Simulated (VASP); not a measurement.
# H4BrN (P1) in VASP: single point with PBEsol

Aim: the single point of H4BrN with PBEsol.

Everything below comes from runs of VASP 6.6.1. Logs are shortened: lines on timing, memory, paths and dates and some standing lists are left out, and cuts for length are marked.

### 1 The cell of the first run

The typed cell holds 6 atoms: a = 3.999 Å, b = 3.999 Å, c = 3.999 Å, α = 90.00°, β = 90.00°, γ = 90.00°.

### 2 Single point, PBEsol

The input, INCAR:

```
SYSTEM = H4BrN
ALGO = Normal
EDIFF = 1E-6
ENCUT = 520
GGA = PS
GGA_COMPAT = .FALSE.
ISIF = 2
ISMEAR = 1
LASPH = .TRUE.
LCHARG = .TRUE.
LELF = .TRUE.
LREAL = .FALSE.
LVHAR = .TRUE.
LWAVE = .FALSE.
NBANDS = 17
NELM = 120
PREC = Accurate
SIGMA = 0.1
```

The input, KPOINTS:

```
k-points
0
G
  2 2 2
  0 0 0
```

The input, POSCAR:

```
H4BrN
1.0
    3.9994330000      0.0000000000      0.0000000000
    0.0000000000      3.9994330000      0.0000000000
    0.0000000000      0.0000000000      3.9994330000
H Br N
4 1 1
Direct
    0.1549852192      0.1431385399      0.1386589049
    0.1439456543      0.8130329974      0.8378502653
    0.8570194825      0.8601399248      0.1656229771
    0.8542945963      0.1489596150      0.8479394454
    0.5007972380      0.5006897228      0.5010895294
   -0.0058488291     -0.0018375105     -0.0054842774
```

Potentials or basis: VASP PAW PBE potentials, release 64 (H, Br, N).

On the command line:

```sh
$ cat potpaw_PBE.64/H/POTCAR potpaw_PBE.64/Br/POTCAR potpaw_PBE.64/N/POTCAR > POTCAR
$ mpirun -np 1 vasp_std > vasp.out
```

OUTCAR:

```text
SYSTEM = H4BrN
   EDIFF = 1E-6
   ENCUT = 520
   GGA = PS
   ISIF = 2
   ISMEAR = 1
   LASPH = .TRUE.
   LREAL = .FALSE.
   NELM = 120
   PREC = Accurate

 ion  position               nearest neighbor table
   1  0.155  0.143  0.139-   6 1.04
   2  0.144  0.813  0.838-   6 1.14
   3  0.857  0.860  0.166-   6 1.04
   4  0.854  0.149  0.848-   6 1.01
   5  0.501  0.501  0.501-
   6  0.994  0.998  0.995-   4 1.01   3 1.04   1 1.04   2 1.14

  LATTYP: Found a simple cubic cell.
 ALAT       =     3.9994330000

  Lattice vectors:

 A1 = (   3.9994330000,   0.0000000000,   0.0000000000)
 A2 = (   0.0000000000,   3.9994330000,   0.0000000000)
 A3 = (   0.0000000000,   0.0000000000,   3.9994330000)

Analysis of symmetry for initial positions (statically):
=====================================================================
 Subroutine PRICEL returns:
 Original cell was already a primitive cell.

 Routine SETGRP: Setting up the symmetry group for a
 simple cubic supercell.

 Subroutine GETGRP returns: Found  1 space group operations
 (whereof  1 operations were pure point group operations)
 out of a pool of 48 trial point group operations.

The static configuration has the point symmetry C_1 .

Analysis of symmetry for dynamics (positions and initial velocities):
=====================================================================
 Subroutine PRICEL returns:
 Original cell was already a primitive cell.

 Routine SETGRP: Setting up the symmetry group for a
 simple cubic supercell.

 Subroutine GETGRP returns: Found  1 space group operations
 (whereof  1 operations were pure point group operations)
 out of a pool of 48 trial point group operations.

The dynamic configuration has the point symmetry C_1 .

 Subroutine INISYM returns: Found  1 space group operations
 (whereof  1 operations are pure point group operations),
 and found     1 'primitive' translations

----------------------------------------------------------------------------------------

                                     Primitive cell

  volume of cell :      63.9728

[... 78 lines left out ...]
   NELM   =    120;   NELMIN=  2; NELMDL= -5     # of ELM steps
   EDIFF  = 0.1E-05   stopping-criterion for ELM
   LREAL  =      F    real-space projection
   EDIFFG = 0.1E-04   stopping-criterion for IOM
   NSW    =      0    number of steps for IOM
   IBRION =     -1    ionic relax: 0-MD 1-quasi-New 2-CG
   NFREE  =      0    steps in history (QN), initial steepest desc. (CG)
   ISIF   =      2    stress and relaxation
   ISYM   =      2    0-nonsym 1-usesym 2-fastsym
   POTIM  = 0.5000    time-step for ionic-motion
   TEBEG  =    0.0;   TEEND  =   0.0 temperature during run
   PSTRESS=    0.0 pullay stress
   NELECT =      16.0000    total number of electrons
   NUPDOWN=      -1.0000    fix difference up-down
   EMIN   =  10.00;   EMAX   =-10.00  energy-range for DOS
   EFERMI =   0.00;   METHOD = LEGACY
   ISMEAR =     1;   SIGMA  =   0.10  broadening in eV -4-tet -1-fermi 0-gaus
   EFERMI_NEDOS =   21; number of points for ismear=-14 and -15
   IALGO  =     38    algorithm
   IMIX   =      4    mixing-type and parameters
     AMIX     =   0.40;   BMIX     =  1.00
     AMIX_MAG =   1.60;   BMIX_MAG =  1.00
  volume/ion in A,a.u.               =      10.66        71.95
  Fermi-wavevector in a.u.,A,eV,Ry     =   1.031454  1.949165 14.475194  1.063897
  Thomas-Fermi vector in A             =   2.165603
   LORBIT       =      0    0 simple, 1 ext, 2 COOP (PROOUT), +10 PAW based schemes
   GGA     = PS    functional components
   LHFCALC =     F    Hartree Fock is set to
   AEXX    =    0.0000 exact exchange contribution
   IVDW    =     0    specifies the selected vdW correction
   LEPSILON=     F    determine dielectric tensor
   LRPA    =     F    only Hartree local field effects (RPA)
 non-spin polarized calculation
 Methfessel and Paxton  Order N= 1 SIGMA  =   0.10
  energy-cutoff  :      520.00
  volume of cell :       63.97
 maximum number of plane-waves:      1750
 NGX is ok and might be reduce to    30
   NGX = 15   NGY = 15   NGZ = 15

 number of electron      15.9999997 magnetization

 Free energy of the ion-electron system (eV)
  ---------------------------------------------------
  ext. energy  EPLUGINS =         0.00000000
  ---------------------------------------------------
  free energy    TOTEN  =       -26.70048150 eV

  energy without entropy =      -26.70539304  energy(sigma->0) =      -26.70211868

 E-fermi :  -0.2913     XC(G=0):  -8.4185

 val. band max:       -0.3565094386   @ k =   0.5000   0.0000   0.5000
 cond. band min:       3.5804386317   @ k =   0.0000   0.0000   0.0000
 fundamental gap:      3.9369480703
 Fermi energy:        -0.2913256637

 k-point     1 :       0.0000    0.0000    0.0000
  band No.  band energies     occupation
      1     -18.3325      2.00000
      2     -13.0027      2.00000
      3      -8.1176      2.00000
      4      -7.5468      2.00000
      5      -7.2048      2.00000
      6      -0.4477      2.04945
[... 137 lines left out ...]
      4      -7.7848      2.00000
      5      -7.4642      2.00000
      6      -1.9138      2.00000
[... 9 lines left out ...]
     16      16.7177      0.00000
     17      16.9326      0.00000

------------------------ aborting loop because EDIFF is reached ----------------------------------------

  FORCE on cell =-STRESS in cart. coord.  units (eV):
  Direction    XX          YY          ZZ          XY          YZ          ZX
  --------------------------------------------------------------------------------------
  -------------------------------------------------------------------------------------
  Total        0.6111742     -0.2697039     -0.0064555      0.8699688     -1.5152810      1.1757209
  in kB       15.3066571     -6.7546452     -0.1616754     21.7880801    -37.9497127     29.4455413
  external PRESSURE =       2.7967788 kB  Pullay stress =       0.0000000 kB

 VOLUME and BASIS-vectors are now :
 -----------------------------------------------------------------------------
  energy-cutoff  :      520.00
  volume of cell :       63.97
      direct lattice vectors                 reciprocal lattice vectors
     3.999433000  0.000000000  0.000000000     0.250035443  0.000000000  0.000000000
     0.000000000  3.999433000  0.000000000     0.000000000  0.250035443  0.000000000
     0.000000000  0.000000000  3.999433000     0.000000000  0.000000000  0.250035443

 POSITION                                       TOTAL-FORCE (eV/Angst)
 -----------------------------------------------------------------------------------
      0.61985      0.57247      0.55456         0.316836      0.160823     -0.086337
      0.57570      3.25167      3.35093        -0.935232      1.532343      1.022599
      3.42759      3.44007      0.66240        -0.575934     -0.193683     -0.050044
      3.41669      0.59575      3.39128        -0.923635      0.622890     -0.760649
      2.00290      2.00248      2.00407        -0.137079      0.071757      0.068697
      3.97604      3.99208      3.97750         2.255044     -2.194131     -0.194267
 -----------------------------------------------------------------------------------
    total drift:                               -0.000068     -0.000079      0.000082

  FREE ENERGIE OF THE ION-ELECTRON SYSTEM (eV)
  ---------------------------------------------------
  free  energy   TOTEN  =       -26.7004814978 eV

  energy  without entropy=      -26.7053930390  energy(sigma->0) =      -26.70211868
```

stdout:

```text
POSCAR found type information on POSCAR H BrN
 POSCAR found :  3 types and       6 ions
 scaLAPACK will be used
 -----------------------------------------------------------------------------
|                                                                             |
|                                                                             |
|     You enforced a specific xc type in the INCAR file but a different       |
|     I HOPE YOU KNOW WHAT YOU ARE DOING!                                     |
|                                                                             |
 -----------------------------------------------------------------------------

 LDA part: xc-table for (Slater+PW92), standard interpolation
 POSCAR, INCAR and KPOINTS ok, starting setup
 FFT: planning ... GRIDC
 FFT: planning ... GRID_SOFT
 FFT: planning ... GRID
 WAVECAR not read
 entering main loop
```

Wall time 15 s (1 thread of Intel Xeon Platinum 8259CL at 2.50GHz (Skylake/Cascade Lake), shared host); peak memory 0.16 GiB.

What came out:

```yaml
Free_energy: -26.7005 eV
Pressure: 0.3 GPa
Largest_force: 3.152 eV/Å
Band_gap_on_the_k_mesh: 3.94 eV, indirect (least direct gap 3.98 eV)
```

Forces in eV/Å, atoms in the order of the input:
```
H    0.317  0.161 -0.086
H   -0.935  1.532  1.023
H   -0.576 -0.194 -0.050
H   -0.924  0.623 -0.761
Br  -0.137  0.072  0.069
N    2.255 -2.194 -0.194
```

Caveat: the k points lie up to 0.79 Å⁻¹ apart; the PAW data sets were made with another functional, which shifts forces and pressure a little. Expect the measured gap to be larger: semilocal functionals such as PBEsol lack the derivative discontinuity.
